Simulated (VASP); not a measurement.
# YTl (Pm-3m) in VASP: notebook

YTl is run at these levels: PBEsol; tasks: relaxation of cell and atoms, single point.

Program: VASP 6.6.1. These are calculated values, not measurements. Logs are shortened: lines on timing, memory, paths and dates and some standing lists are left out, and cuts for length are marked.

### Step 1. The cell of the first run

It takes space group Pm-3m (No. 221, cubic). The conventional cell has a = 3.751 Å, b = 3.751 Å, c = 3.751 Å, α = 90.00°, β = 90.00°, γ = 90.00°. Y (site symmetry m-3m) has 8 Tl at 3.25 Å and 6 Y at 3.75 Å within 4.3 Å. Tl (site symmetry m-3m) has 8 Y at 3.25 Å and 6 Tl at 3.75 Å within 4.3 Å.

### Step 2. Relaxation of cell and atoms, PBEsol

INCAR reads:

```
SYSTEM = YTl
  PREC = Accurate
  ENCUT = 500
  EDIFF = 1E-7
  ISMEAR = -1
  SIGMA = 0.05
  LREAL = .False.
  LASPH = .True.
  NELM = 120
  ALGO = Normal
  ISIF = 3
  LWAVE = .False.
  LCHARG = .False.
  GGA = PS
  IBRION = 2
  NSW = 100
  EDIFFG = -0.002
  GGA_COMPAT = .False.
  NELMIN = 4
```

KPOINTS reads:

```
Automatic mesh
0
Gamma
  8 8 8
  0 0 0
```

POSCAR reads:

```
YTl
1.0
    3.7510000000      0.0000000000      0.0000000000
    0.0000000000      3.7510000000      0.0000000000
    0.0000000000      0.0000000000      3.7510000000
Y Tl
1 1
Direct
    0.5000000000      0.5000000000      0.5000000000
    0.0000000000      0.0000000000      0.0000000000
```

Potentials or basis: VASP PAW PBE potentials, release 64 (Y_sv, Tl_d).

Launch:

```sh
cat potpaw_PBE.64/Y_sv/POTCAR potpaw_PBE.64/Tl_d/POTCAR > POTCAR
mpirun -np 1 vasp_std > vasp.out
```

OUTCAR:

```text
SYSTEM = YTl
   PREC = Accurate
   ENCUT = 500
   EDIFF = 1E-7
   ISMEAR = -1
   LREAL = .False.
   LASPH = .True.
   NELM = 120
   ISIF = 3
   GGA = PS
   IBRION = 2
   NSW = 100
   EDIFFG = -0.002
   NELMIN = 4

 ion  position               nearest neighbor table
   1  0.500  0.500  0.500-   2 3.25   2 3.25   2 3.25   2 3.25   2 3.25   2 3.25   2 3.25   2 3.25

   2  0.000  0.000  0.000-   1 3.25   1 3.25   1 3.25   1 3.25   1 3.25   1 3.25   1 3.25   1 3.25

  LATTYP: Found a simple cubic cell.
 ALAT       =     3.7510000000

  Lattice vectors:

 A1 = (   3.7510000000,   0.0000000000,   0.0000000000)
 A2 = (   0.0000000000,   3.7510000000,   0.0000000000)
 A3 = (   0.0000000000,   0.0000000000,   3.7510000000)

Analysis of symmetry for initial positions (statically):
=====================================================================
 Subroutine PRICEL returns:
 Original cell was already a primitive cell.

 Routine SETGRP: Setting up the symmetry group for a
 simple cubic supercell.

 Subroutine GETGRP returns: Found 48 space group operations
 (whereof 48 operations were pure point group operations)
 out of a pool of 48 trial point group operations.

The static configuration has the point symmetry O_h .

Analysis of symmetry for dynamics (positions and initial velocities):
=====================================================================
 Subroutine PRICEL returns:
 Original cell was already a primitive cell.

 Routine SETGRP: Setting up the symmetry group for a
 simple cubic supercell.

 Subroutine GETGRP returns: Found 48 space group operations
 (whereof 48 operations were pure point group operations)
 out of a pool of 48 trial point group operations.

The dynamic configuration has the point symmetry O_h .

 Subroutine INISYM returns: Found 48 space group operations
 (whereof 48 operations are pure point group operations),
 and found     1 'primitive' translations

----------------------------------------------------------------------------------------

                                     Primitive cell

  volume of cell :      52.7766

  direct lattice vectors                    reciprocal lattice vectors
     3.751000000  0.000000000  0.000000000     0.266595575  0.000000000  0.000000000
     0.000000000  3.751000000  0.000000000     0.000000000  0.266595575  0.000000000
     0.000000000  0.000000000  3.751000000     0.000000000  0.000000000  0.266595575

  length of vectors
     3.751000000  3.751000000  3.751000000     0.266595575  0.266595575  0.266595575

  position of ions in fractional coordinates (direct lattice)
     0.500000000  0.500000000  0.500000000
     0.000000000  0.000000000  0.000000000

  ion indices of the primitive-cell ions
   primitive index   ion index
                 1           1
                 2           2

----------------------------------------------------------------------------------------

 KPOINTS: Automatic mesh

Automatic generation of k-mesh.
 Grid dimensions read from file:
 generate k-points for:    8    8    8

 Generating k-lattice:

  Cartesian coordinates                     Fractional coordinates (reciprocal lattice)
     0.033324447  0.000000000  0.000000000     0.125000000  0.000000000  0.000000000
     0.000000000  0.033324447  0.000000000     0.000000000  0.125000000  0.000000000
     0.000000000  0.000000000  0.033324447     0.000000000  0.000000000  0.125000000

  Length of vectors
     0.033324447  0.033324447  0.033324447

  Shift w.r.t. Gamma in fractional coordinates (k-lattice)
     0.000000000  0.000000000  0.000000000

 Subroutine IBZKPT returns following result:
 ===========================================

 Found     35 irreducible k-points:

 Following reciprocal coordinates:
            Coordinates               Weight
  0.000000  0.000000  0.000000      1.000000
  0.125000  0.000000  0.000000      6.000000
  0.250000  0.000000  0.000000      6.000000
  0.375000  0.000000  0.000000      6.000000
  0.500000  0.000000  0.000000      3.000000
  0.125000  0.125000  0.000000     12.000000
[... 16 lines left out ...]
  0.375000  0.375000  0.125000     24.000000
  0.500000  0.375000  0.125000     24.000000
 [... further k-points ...]
   k-points           NKPTS =     35   k-points in BZ     NKDIM =     35   number of bands    NBANDS=     16
   number of dos      NEDOS =    301   number of ions     NIONS =      2
   total plane-waves  NPLWV =  21952
   dimension x,y,z NGX =    28 NGY =   28 NGZ =   28
   dimension x,y,z NGXF=    56 NGYF=   56 NGZF=   56
   ions per type =               1   1
   NGX,Y,Z   is equivalent  to a cutoff of  12.41, 12.41, 12.41 a.u.
   NGXF,Y,Z  is equivalent  to a cutoff of  24.82, 24.82, 24.82 a.u.
 SYSTEM =  YTl
   PREC   = accura    normal or accurate (medium, high low for compatibility)
   ISTART =      0    job   : 0-new  1-cont  2-samecut
   ICHARG =      2    charge: 1-file 2-atom 10-const
   ISPIN  =      1    spin polarized calculation?
   LNONCOLLINEAR =      F non collinear calculations
   LSORBIT =      F    spin-orbit coupling
   LASPH  =      T    aspherical Exc in radial PAW
   ENCUT  =  500.0 eV  36.75 Ry    6.06 a.u.   6.84  6.84  6.84*2*pi/ulx,y,z
   NELM   =    120;   NELMIN=  4; NELMDL= -5     # of ELM steps
   EDIFF  = 0.1E-06   stopping-criterion for ELM
   LREAL  =      F    real-space projection
   EDIFFG = -.2E-02   stopping-criterion for IOM
   NSW    =    100    number of steps for IOM
   IBRION =      2    ionic relax: 0-MD 1-quasi-New 2-CG
   NFREE  =      1    steps in history (QN), initial steepest desc. (CG)
   ISIF   =      3    stress and relaxation
   ISYM   =      2    0-nonsym 1-usesym 2-fastsym
   POTIM  = 0.5000    time-step for ionic-motion
   TEBEG  =    0.0;   TEEND  =   0.0 temperature during run
   PSTRESS=    0.0 pullay stress
   NELECT =      24.0000    total number of electrons
   NUPDOWN=      -1.0000    fix difference up-down
   EMIN   =  10.00;   EMAX   =-10.00  energy-range for DOS
   EFERMI =   0.00;   METHOD = LEGACY
   ISMEAR =    -1;   SIGMA  =   0.05  broadening in eV -4-tet -1-fermi 0-gaus
   EFERMI_NEDOS =   21; number of points for ismear=-14 and -15
   IALGO  =     38    algorithm
   IMIX   =      4    mixing-type and parameters
     AMIX     =   0.40;   BMIX     =  1.00
     AMIX_MAG =   1.60;   BMIX_MAG =  1.00
  volume/ion in A,a.u.               =      26.39       178.08
  Fermi-wavevector in a.u.,A,eV,Ry     =   1.258920  2.379014 21.563600  1.584880
  Thomas-Fermi vector in A             =   2.392506
   LORBIT       =      0    0 simple, 1 ext, 2 COOP (PROOUT), +10 PAW based schemes
   GGA     = PS    functional components
   LHFCALC =     F    Hartree Fock is set to
   AEXX    =    0.0000 exact exchange contribution
   IVDW    =     0    specifies the selected vdW correction
   LEPSILON=     F    determine dielectric tensor
   LRPA    =     F    only Hartree local field effects (RPA)
 conjugate gradient relaxation of ions
 non-spin polarized calculation
  energy-cutoff  :      500.00
  volume of cell :       52.78
 maximum number of plane-waves:      1376
 NGX is ok and might be reduce to    28
   NGX = 13   NGY = 13   NGZ = 13

--------------------------------------- Ionic step        1  -------------------------------------------

 number of electron      24.0000011 magnetization

 Free energy of the ion-electron system (eV)
  ---------------------------------------------------
  ext. energy  EPLUGINS =         0.00000000
  ---------------------------------------------------
  free energy    TOTEN  =       -10.38920641 eV

  energy without entropy =      -10.37874954  energy(sigma->0) =      -10.38397798

------------------------ aborting loop because EDIFF is reached ----------------------------------------

  FORCE on cell =-STRESS in cart. coord.  units (eV):
  Direction    XX          YY          ZZ          XY          YZ          ZX
  --------------------------------------------------------------------------------------
  -------------------------------------------------------------------------------------
  Total       -0.3008050     -0.3008050     -0.3008050     -0.0000000     -0.0000000      0.0000000
  in kB       -9.1317581     -9.1317581     -9.1317581     -0.0000000     -0.0000000      0.0000000
  external PRESSURE =      -9.1317581 kB  Pullay stress =       0.0000000 kB

 VOLUME and BASIS-vectors are now :
 -----------------------------------------------------------------------------
  energy-cutoff  :      500.00
  volume of cell :       52.78
      direct lattice vectors                 reciprocal lattice vectors
     3.751000000  0.000000000  0.000000000     0.266595575  0.000000000  0.000000000
     0.000000000  3.751000000  0.000000000     0.000000000  0.266595575  0.000000000
     0.000000000  0.000000000  3.751000000     0.000000000  0.000000000  0.266595575
[... 37 lines left out ...]
 POSITION                                       TOTAL-FORCE (eV/Angst)
 -----------------------------------------------------------------------------------
      1.86189      1.86189      1.86189        -0.000000     -0.000000      0.000000
      0.00000      0.00000      0.00000         0.000000      0.000000      0.000000
 -----------------------------------------------------------------------------------
    total drift:                               -0.000000      0.000000      0.000000

  FREE ENERGIE OF THE ION-ELECTRON SYSTEM (eV)
  ---------------------------------------------------
  free  energy   TOTEN  =       -10.3907895584 eV

  energy  without entropy=      -10.3802317198  energy(sigma->0) =      -10.38551064

--------------------------------------- Ionic step        3  -------------------------------------------

 number of electron      24.0000012 magnetization

 Free energy of the ion-electron system (eV)
  ---------------------------------------------------
  ext. energy  EPLUGINS =         0.00000000
  ---------------------------------------------------
  free energy    TOTEN  =       -10.39138922 eV

  energy without entropy =      -10.38087080  energy(sigma->0) =      -10.38613001

 E-fermi :   6.0886     XC(G=0): -10.6914

 val. band max:        6.0804642079   @ k =   0.5000   0.0000   0.0000
 cond. band min:       6.1040025329   @ k =   0.5000   0.1250   0.1250
 fundamental gap:      0.0235383250
 Fermi energy:         6.0886440031

 k-point     1 :       0.0000    0.0000    0.0000
  band No.  band energies     occupation
      1     -36.8147      2.00000
      2     -16.7538      2.00000
      3     -16.7538      2.00000
      4     -16.7538      2.00000
      5      -5.6358      2.00000
      6      -5.6358      2.00000
[... 8 lines left out ...]
     15       9.2199      0.00000
     16       9.6801      0.00000
[... 419 lines left out ...]
 k-point    24 :       0.5000    0.3750    0.1250
  band No.  band energies     occupation
      1     -36.7870      2.00000
      2     -16.9543      2.00000
      3     -16.9175      2.00000
      4     -16.7487      2.00000
      5      -5.6027      2.00000
      6      -5.4892      2.00000
[... 8 lines left out ...]
     15       8.6150      0.00000
     16       9.3944      0.00000

 [... further k-points ...]

------------------------ aborting loop because EDIFF is reached ----------------------------------------

  FORCE on cell =-STRESS in cart. coord.  units (eV):
  Direction    XX          YY          ZZ          XY          YZ          ZX
  --------------------------------------------------------------------------------------
  -------------------------------------------------------------------------------------
  Total        0.0000503      0.0000503      0.0000503      0.0000000      0.0000000      0.0000000
  in kB        0.0015498      0.0015498      0.0015498      0.0000000      0.0000000      0.0000000
  external PRESSURE =       0.0015498 kB  Pullay stress =       0.0000000 kB

 VOLUME and BASIS-vectors are now :
 -----------------------------------------------------------------------------
  energy-cutoff  :      500.00
  volume of cell :       52.02
      direct lattice vectors                 reciprocal lattice vectors
     3.733047162  0.000000000  0.000000000     0.267877676  0.000000000  0.000000000
    -0.000000000  3.733047162  0.000000000    -0.000000000  0.267877676  0.000000000
     0.000000000 -0.000000000  3.733047162    -0.000000000 -0.000000000  0.267877676

 POSITION                                       TOTAL-FORCE (eV/Angst)
 -----------------------------------------------------------------------------------
      1.86652      1.86652      1.86652        -0.000000     -0.000000      0.000000
      0.00000      0.00000      0.00000         0.000000      0.000000      0.000000
 -----------------------------------------------------------------------------------
    total drift:                               -0.000000      0.000000      0.000000

  FREE ENERGIE OF THE ION-ELECTRON SYSTEM (eV)
  ---------------------------------------------------
  free  energy   TOTEN  =       -10.3913892213 eV

  energy  without entropy=      -10.3808708003  energy(sigma->0) =      -10.38613001

 reached required accuracy - stopping structural energy minimisation
```

It took 67 s on 1 thread of Intel Xeon 8481C, shared host; peak memory 0.19 GiB.

What came out:

```
Free energy                           : -10.3914 eV
Relaxed volume                        : 26.01 Å³/atom
Relaxed cell                          : a = 3.733 Å, b = 3.733 Å, c = 3.733 Å, α = 90.00°, β = 90.00°, γ = 90.00°
Space group after relaxing (to 0.1 Å) : Pm-3m (No. 221)
Energy gained by relaxing             : 1.1 meV/atom
Ionic steps                           : 3
Pressure after relaxing               : 0.0 GPa
Band gap on the k mesh                : zero (bands 12 and 13 overlap by 2.72 eV)
```

Step by step:
| step | energy change (eV) | largest force (eV/Å) | pressure (GPa) | volume (Å³) |
| --- | --- | --- | --- | --- |
| 1 | 0.0000 | 0.0000 | -0.91 | 52.78 |
| 2 | -0.0016 | 0.0000 | 0.50 | 51.64 |
| 3 | -0.0022 | 0.0000 | 0.00 | 52.02 |

Final structure:
```xyz
2
Lattice="3.7330 0.0000 0.0000 0.0000 3.7330 0.0000 0.0000 0.0000 3.7330" Properties=species:S:1:pos:R:3 pbc="T T T"
Y     1.8665    1.8665    1.8665
Tl    0.0000    0.0000    0.0000
```

Caveat: the PAW data sets were made with another functional, which shifts forces and pressure a little; spin-orbit coupling is left out, which moves the levels of the heavy elements.

### Step 3. Single point, PBEsol

This run uses another cell than the first one, of 26.05 Å³/atom.

INCAR reads:

```
PREC = Accurate
ENCUT = 500
EDIFF = 1E-6
ISMEAR = -1
SIGMA = 0.05
LREAL = False
LASPH = True
NELM = 120
ALGO = Normal
ISIF = 2
LWAVE = False
LCHARG = False
GGA = PS
NBANDS = 19
GGA_COMPAT = False
```

KPOINTS reads:

```
Automatic mesh
0
Gamma
  8 8 8
```

POSCAR reads:

```
YTl
1.0
    3.7347624677      0.0000000000      0.0000000000
    0.0000000000      3.7347624677      0.0000000000
    0.0000000000      0.0000000000      3.7347624677
Y Tl
1 1
Direct
    0.5000000000      0.5000000000      0.5000000000
    0.0000000000      0.0000000000      0.0000000000
```

Potentials or basis: VASP PAW PBE potentials, release 64 (Y_sv, Tl_d).

Launch:

```sh
cat potpaw_PBE.64/Y_sv/POTCAR potpaw_PBE.64/Tl_d/POTCAR > POTCAR
mpirun -np 1 vasp_std > vasp.out
```

Wall time 21 s (1 thread of Intel Xeon 8481C, shared host); peak memory 0.19 GiB.

It converged, with:

- Free energy: -10.3911 eV
- Pressure: -0.1 GPa
- Band gap on the k mesh: zero (bands 12 and 13 overlap by 2.72 eV)

Levels at points of the mesh, in eV from the Fermi level:
| k point | band 8 | band 9 | band 10 | band 11 | band 12 | band 13 | band 14 | band 15 | band 16 | band 17 |
| --- | --- | --- | --- | --- | --- | --- | --- | --- | --- | --- |
| (0.00, 0.00, 0.00) | -11.47 | -11.47 | -9.12 | -0.13 | -0.13 | 3.13 | 3.13 | 3.13 | 3.59 | 3.59 |
| (0.50, 0.00, 0.00) | -11.44 | -11.43 | -6.92 | -4.20 | -0.01 | 0.61 | 0.61 | 3.46 | 4.58 | 7.23 |
| (0.50, 0.50, 0.00) | -11.58 | -11.23 | -6.41 | -1.47 | -1.47 | -0.09 | 2.42 | 2.42 | 4.29 | 4.69 |
| (0.50, 0.50, 0.50) | -11.23 | -11.23 | -4.33 | -2.57 | -2.57 | -2.57 | 4.34 | 4.34 | 4.34 | 4.82 |

Caveat: the PAW data sets were made with another functional, which shifts forces and pressure a little; spin-orbit coupling is left out, which moves the levels of the heavy elements.

The gap in the log of VASP goes by the Fermi energy; the results here count the filled bands.